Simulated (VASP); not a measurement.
# CaZn2Ge2 (I4/mmm) in VASP: single point with PBEsol

Aim: the single point of CaZn2Ge2 with PBEsol.

All numbers are computed with VASP 6.6.1; they aren't measurements. Logs are shortened: lines on timing, memory, paths and dates and some standing lists are left out, and cuts for length are marked.

**1. The cell of the first run**

Symmetry: I4/mmm, No. 139, tetragonal system. Conventional cell: a = 4.210 Å, b = 4.210 Å, c = 10.850 Å, α = 90.00°, β = 90.00°, γ = 90.00°. Ca (site symmetry 4/mmm) has 10 Ge at 3.22 to 4.19 Å and 8 Zn at 3.43 Å and 4 Ca at 4.21 Å within 4.3 Å. Zn (site symmetry -4m2) has 4 Ge at 2.57 Å and 4 Zn at 2.98 Å and 4 Ca at 3.43 Å within 3.5 Å. Within 3.3 Å of Ge (site symmetry 4mm) lie 1 Ge at 2.47 Å and 4 Zn at 2.57 Å and 4 Ca at 3.22 Å.

**2. Single point, PBEsol**

Input file INCAR:

```
ALGO = Fast ; EDIFF = 1E-6
ENCUT = 520 ; GGA = PS
ISIF = 2 ; ISMEAR = 0
LASPH = T ; LCHARG = F
LREAL = F ; LWAVE = F
NBANDS = 39 ; NELM = 60
PREC = Accurate ; SIGMA = 0.1
```

Input file KPOINTS:

```
k-points
0
Gamma
  6 6 6
```

Input file POSCAR:

```
CaZn2Ge2
1.0
   -2.1050000000      2.1050000000      5.4250000000
    2.1050000000     -2.1050000000      5.4250000000
    2.1050000000      2.1050000000     -5.4250000000
Ca Zn Ge
1 2 2
Direct
    0.0000000000      0.0000000000      0.0000000000
    0.7500000000      0.2500000000      0.5000000000
    0.2500000000      0.7500000000      0.5000000000
    0.3860000000      0.3860000000      0.0000000000
    0.6140000000      0.6140000000      0.0000000000
```

Potentials or basis: VASP PAW PBE potentials, release 64 (Ca_sv, Zn, Ge_d).

Launch:

```sh
$ cat potpaw_PBE.64/Ca_sv/POTCAR potpaw_PBE.64/Zn/POTCAR potpaw_PBE.64/Ge_d/POTCAR > POTCAR
$ mpirun -np 1 vasp_std > vasp.out
```

OUTCAR:

```text
EDIFF = 1E-6
   ENCUT = 520
   GGA = PS
   ISIF = 2
   ISMEAR = 0
   LASPH = T
   LREAL = F
   NELM = 60
   PREC = Accurate

 ion  position               nearest neighbor table
   1  0.000  0.000  0.000-
   2  0.750  0.250  0.500-   4 2.57   5 2.57   4 2.57   5 2.57   3 2.98   3 2.98   3 2.98   3 2.98

   3  0.250  0.750  0.500-   4 2.57   5 2.57   4 2.57   5 2.57   2 2.98   2 2.98   2 2.98   2 2.98

   4  0.386  0.386  0.000-   5 2.47   3 2.57   2 2.57   3 2.57   2 2.57
   5  0.614  0.614  0.000-   4 2.47   2 2.57   3 2.57   2 2.57   3 2.57

  LATTYP: Found a body centered tetragonal cell.
 ALAT       =     4.2100000000
 C/A-ratio  =     2.5771971496

  Lattice vectors:

 A1 = (  -2.1050000000,   2.1050000000,   5.4250000000)
 A2 = (   2.1050000000,  -2.1050000000,   5.4250000000)
 A3 = (   2.1050000000,   2.1050000000,  -5.4250000000)

Analysis of symmetry for initial positions (statically):
=====================================================================
 Subroutine PRICEL returns:
 Original cell was already a primitive cell.

 Routine SETGRP: Setting up the symmetry group for a
 body centered tetragonal supercell.

 Subroutine GETGRP returns: Found 16 space group operations
 (whereof 16 operations were pure point group operations)
 out of a pool of 16 trial point group operations.

The static configuration has the point symmetry D_4h.

Analysis of symmetry for dynamics (positions and initial velocities):
=====================================================================
 Subroutine PRICEL returns:
 Original cell was already a primitive cell.

 Routine SETGRP: Setting up the symmetry group for a
 body centered tetragonal supercell.

 Subroutine GETGRP returns: Found 16 space group operations
 (whereof 16 operations were pure point group operations)
 out of a pool of 16 trial point group operations.

The dynamic configuration has the point symmetry D_4h.

 Subroutine INISYM returns: Found 16 space group operations
 (whereof 16 operations are pure point group operations),
 and found     1 'primitive' translations

----------------------------------------------------------------------------------------

                                     Primitive cell

  volume of cell :      96.1532

  direct lattice vectors                    reciprocal lattice vectors
    -2.105000000  2.105000000  5.425000000     0.000000000  0.237529691  0.092165899
     2.105000000 -2.105000000  5.425000000     0.237529691  0.000000000  0.092165899
     2.105000000  2.105000000 -5.425000000     0.237529691  0.237529691  0.000000000

  length of vectors
     6.188107546  6.188107546  6.188107546     0.254784040  0.254784040  0.335917711

  position of ions in fractional coordinates (direct lattice)
     0.000000000  0.000000000  0.000000000
     0.750000000  0.250000000  0.500000000
     0.250000000  0.750000000  0.500000000
     0.386000000  0.386000000  0.000000000
     0.614000000  0.614000000  0.000000000

  ion indices of the primitive-cell ions
   primitive index   ion index
                 1           1
                 2           2
                 3           3
                 4           4
                 5           5

----------------------------------------------------------------------------------------

 KPOINTS: k-points

Automatic generation of k-mesh.
 Grid dimensions read from file:
 generate k-points for:    6    6    6

 Generating k-lattice:

  Cartesian coordinates                     Fractional coordinates (reciprocal lattice)
     0.000000000  0.039588282  0.015360983     0.166666667  0.000000000  0.000000000
     0.039588282  0.000000000  0.015360983     0.000000000  0.166666667  0.000000000
     0.039588282  0.039588282  0.000000000     0.000000000  0.000000000  0.166666667

  Length of vectors
     0.042464007  0.042464007  0.055986285

  Shift w.r.t. Gamma in fractional coordinates (k-lattice)
     0.000000000  0.000000000  0.000000000

 Subroutine IBZKPT returns following result:
 ===========================================

 Found     30 irreducible k-points:

 Following reciprocal coordinates:
            Coordinates               Weight
  0.000000  0.000000  0.000000      1.000000
  0.166667 -0.000000  0.000000      8.000000
  0.333333 -0.000000  0.000000      8.000000
  0.500000 -0.000000  0.000000      4.000000
  0.166667  0.166667  0.000000      8.000000
  0.333333  0.166667  0.000000     16.000000
[... 16 lines left out ...]
 -0.333333 -0.333333  0.166667      8.000000
 -0.166667 -0.333333  0.166667      8.000000
 [... further k-points ...]
   k-points           NKPTS =     30   k-points in BZ     NKDIM =     30   number of bands    NBANDS=     39
   number of dos      NEDOS =    301   number of ions     NIONS =      5
   total plane-waves  NPLWV = 110592
   dimension x,y,z NGX =    48 NGY =   48 NGZ =   48
   dimension x,y,z NGXF=    96 NGYF=   96 NGZF=   96
   ions per type =               1   2   2
   NGX,Y,Z   is equivalent  to a cutoff of  12.90, 12.90, 12.90 a.u.
   NGXF,Y,Z  is equivalent  to a cutoff of  25.79, 25.79, 25.79 a.u.
 SYSTEM =  unknown system
   PREC   = accura    normal or accurate (medium, high low for compatibility)
   ISTART =      0    job   : 0-new  1-cont  2-samecut
   ICHARG =      2    charge: 1-file 2-atom 10-const
   ISPIN  =      1    spin polarized calculation?
   LNONCOLLINEAR =      F non collinear calculations
   LSORBIT =      F    spin-orbit coupling
   LASPH  =      T    aspherical Exc in radial PAW
   ENCUT  =  520.0 eV  38.22 Ry    6.18 a.u.  11.51 11.51 11.51*2*pi/ulx,y,z
   NELM   =     60;   NELMIN=  2; NELMDL= -5     # of ELM steps
   EDIFF  = 0.1E-05   stopping-criterion for ELM
   LREAL  =      F    real-space projection
   EDIFFG = 0.1E-04   stopping-criterion for IOM
   NSW    =      0    number of steps for IOM
   IBRION =     -1    ionic relax: 0-MD 1-quasi-New 2-CG
   NFREE  =      0    steps in history (QN), initial steepest desc. (CG)
   ISIF   =      2    stress and relaxation
   ISYM   =      2    0-nonsym 1-usesym 2-fastsym
   POTIM  = 0.5000    time-step for ionic-motion
   TEBEG  =    0.0;   TEEND  =   0.0 temperature during run
   PSTRESS=    0.0 pullay stress
   NELECT =      62.0000    total number of electrons
   NUPDOWN=      -1.0000    fix difference up-down
   EMIN   =  10.00;   EMAX   =-10.00  energy-range for DOS
   EFERMI =   0.00;   METHOD = LEGACY
   ISMEAR =     0;   SIGMA  =   0.10  broadening in eV -4-tet -1-fermi 0-gaus
   EFERMI_NEDOS =   21; number of points for ismear=-14 and -15
   IALGO  =     68    algorithm
   IMIX   =      4    mixing-type and parameters
     AMIX     =   0.40;   BMIX     =  1.00
     AMIX_MAG =   1.60;   BMIX_MAG =  1.00
  volume/ion in A,a.u.               =      19.23       129.77
  Fermi-wavevector in a.u.,A,eV,Ry     =   1.414330  2.672696 27.216133  2.000329
  Thomas-Fermi vector in A             =   2.535883
   LORBIT       =      0    0 simple, 1 ext, 2 COOP (PROOUT), +10 PAW based schemes
   GGA     = PS    functional components
   LHFCALC =     F    Hartree Fock is set to
   AEXX    =    0.0000 exact exchange contribution
   IVDW    =     0    specifies the selected vdW correction
   LEPSILON=     F    determine dielectric tensor
   LRPA    =     F    only Hartree local field effects (RPA)
 non-spin polarized calculation
 RMM-DIIS sequential band-by-band and
 Gauss-broadening in eV      SIGMA  =   0.10
  energy-cutoff  :      520.00
  volume of cell :       96.15
 maximum number of plane-waves:      2606
 NGX is ok and might be reduce to    48
   NGX = 23   NGY = 23   NGZ = 23

 number of electron      62.0000006 magnetization

 Free energy of the ion-electron system (eV)
  ---------------------------------------------------
  ext. energy  EPLUGINS =         0.00000000
  ---------------------------------------------------
  free energy    TOTEN  =       -16.91679402 eV

  energy without entropy =      -16.90791155  energy(sigma->0) =      -16.91235278

 E-fermi :   4.8239     XC(G=0): -10.7847

 val. band max:        4.8202124391   @ k =  -0.1667  -0.3333   0.1667
 cond. band min:       4.8372850888   @ k =   0.5000   0.5000   0.0000
 fundamental gap:      0.0170726497
 Fermi energy:         4.8238936778

 k-point     1 :       0.0000    0.0000    0.0000
  band No.  band energies     occupation
      1     -36.5659      2.00000
      2     -19.9541      2.00000
      3     -19.8684      2.00000
      4     -19.8684      2.00000
      5     -19.7882      2.00000
      6     -19.7838      2.00000
[... 31 lines left out ...]
     38       8.9216      0.00000
     39       8.9216      0.00000

 k-point     2 :       0.1667   -0.0000    0.0000
  band No.  band energies     occupation
      1     -36.5654      2.00000
      2     -19.9540      2.00000
      3     -19.8688      2.00000
      4     -19.8685      2.00000
      5     -19.7877      2.00000
      6     -19.7838      2.00000
[... 31 lines left out ...]
     38       8.7786      0.00000
     39       9.2658      0.00000

 k-point     3 :       0.3333   -0.0000    0.0000
  band No.  band energies     occupation
      1     -36.5644      2.00000
      2     -19.9539      2.00000
      3     -19.8696      2.00000
      4     -19.8686      2.00000
      5     -19.7868      2.00000
      6     -19.7841      2.00000
[... 31 lines left out ...]
     38       8.8099      0.00000
     39       9.4407      0.00000

 k-point     4 :       0.5000   -0.0000    0.0000
  band No.  band energies     occupation
      1     -36.5638      2.00000
      2     -19.9538      2.00000
      3     -19.8700      2.00000
      4     -19.8686      2.00000
      5     -19.7863      2.00000
      6     -19.7850      2.00000
[... 31 lines left out ...]
     38       8.9190      0.00000
     39       9.9121      0.00000
[... 754 lines left out ...]
     38       8.0998      0.00000
     39       9.6711      0.00000

 k-point    23 :      -0.3333   -0.3333    0.1667
  band No.  band energies     occupation
      1     -36.5649      2.00000
      2     -19.9543      2.00000
      3     -19.8710      2.00000
      4     -19.8693      2.00000
      5     -19.7879      2.00000
      6     -19.7828      2.00000
[... 31 lines left out ...]
     38       8.4117      0.00000
     39       9.1830      0.00000

 k-point    24 :      -0.1667   -0.3333    0.1667
  band No.  band energies     occupation
      1     -36.5654      2.00000
      2     -19.9543      2.00000
      3     -19.8698      2.00000
      4     -19.8694      2.00000
      5     -19.7883      2.00000
      6     -19.7827      2.00000
[... 31 lines left out ...]
     38       8.4244      0.00000
     39       8.5615      0.00000

 [... further k-points ...]

------------------------ aborting loop because EDIFF is reached ----------------------------------------

  FORCE on cell =-STRESS in cart. coord.  units (eV):
  Direction    XX          YY          ZZ          XY          YZ          ZX
  --------------------------------------------------------------------------------------
  -------------------------------------------------------------------------------------
  Total       -0.7599984     -0.7599984     -0.7841290      0.0000000     -0.0000000      0.0000000
  in kB      -12.6636626    -12.6636626    -13.0657444      0.0000000     -0.0000000      0.0000000
  external PRESSURE =     -12.7976899 kB  Pullay stress =       0.0000000 kB

 VOLUME and BASIS-vectors are now :
 -----------------------------------------------------------------------------
  energy-cutoff  :      520.00
  volume of cell :       96.15
      direct lattice vectors                 reciprocal lattice vectors
    -2.105000000  2.105000000  5.425000000     0.000000000  0.237529691  0.092165899
     2.105000000 -2.105000000  5.425000000     0.237529691  0.000000000  0.092165899
     2.105000000  2.105000000 -5.425000000     0.237529691  0.237529691  0.000000000

 POSITION                                       TOTAL-FORCE (eV/Angst)
 -----------------------------------------------------------------------------------
      0.00000      0.00000      0.00000         0.000000      0.000000     -0.000000
      0.00000      2.10500      2.71250         0.000000      0.000000     -0.000000
      2.10500      0.00000      2.71250         0.000000      0.000000     -0.000000
      0.00000      0.00000      4.18810        -0.000000     -0.000000     -0.273758
      0.00000      0.00000      6.66190        -0.000000     -0.000000      0.273758
 -----------------------------------------------------------------------------------
    total drift:                                0.000000      0.000000     -0.000000

  FREE ENERGIE OF THE ION-ELECTRON SYSTEM (eV)
  ---------------------------------------------------
  free  energy   TOTEN  =       -16.9167940152 eV

  energy  without entropy=      -16.9079115501  energy(sigma->0) =      -16.91235278
```

Run time: 12 min. Hardware: 1 thread of Intel Xeon 8259CL, shared host; peak memory 0.38 GiB.

What came out:

```yaml
Free_energy: -16.9168 eV
Pressure: -1.3 GPa
Largest_force: 0.274 eV/Å
Band_gap_on_the_k_mesh: zero (bands 31 and 32 overlap by 0.98 eV)
```

Forces in eV/Å, atoms in the order of the input:
```
Ca   0.000  0.000  0.000
Zn   0.000  0.000  0.000
Zn   0.000  0.000  0.000
Ge   0.000  0.000 -0.274
Ge   0.000  0.000  0.274
```

Levels at points of the mesh, in eV from the Fermi level:
```tsv
k point	band 29	band 30	band 31	band 32	band 33	band 34
(0.00, 0.00, 0.00)	-2.15	-0.55	-0.55	0.07	0.11	1.42
(0.50, 0.00, 0.00)	-1.71	-1.42	-0.22	0.13	1.36	1.64
(0.50, 0.50, 0.00)	-4.05	-3.51	-2.26	0.01	1.38	1.42
(0.50, 0.50, 0.50)	-1.67	-0.99	-0.29	0.21	0.92	0.92
```

Caveat: the PAW data sets were made with another functional, which shifts forces and pressure a little.
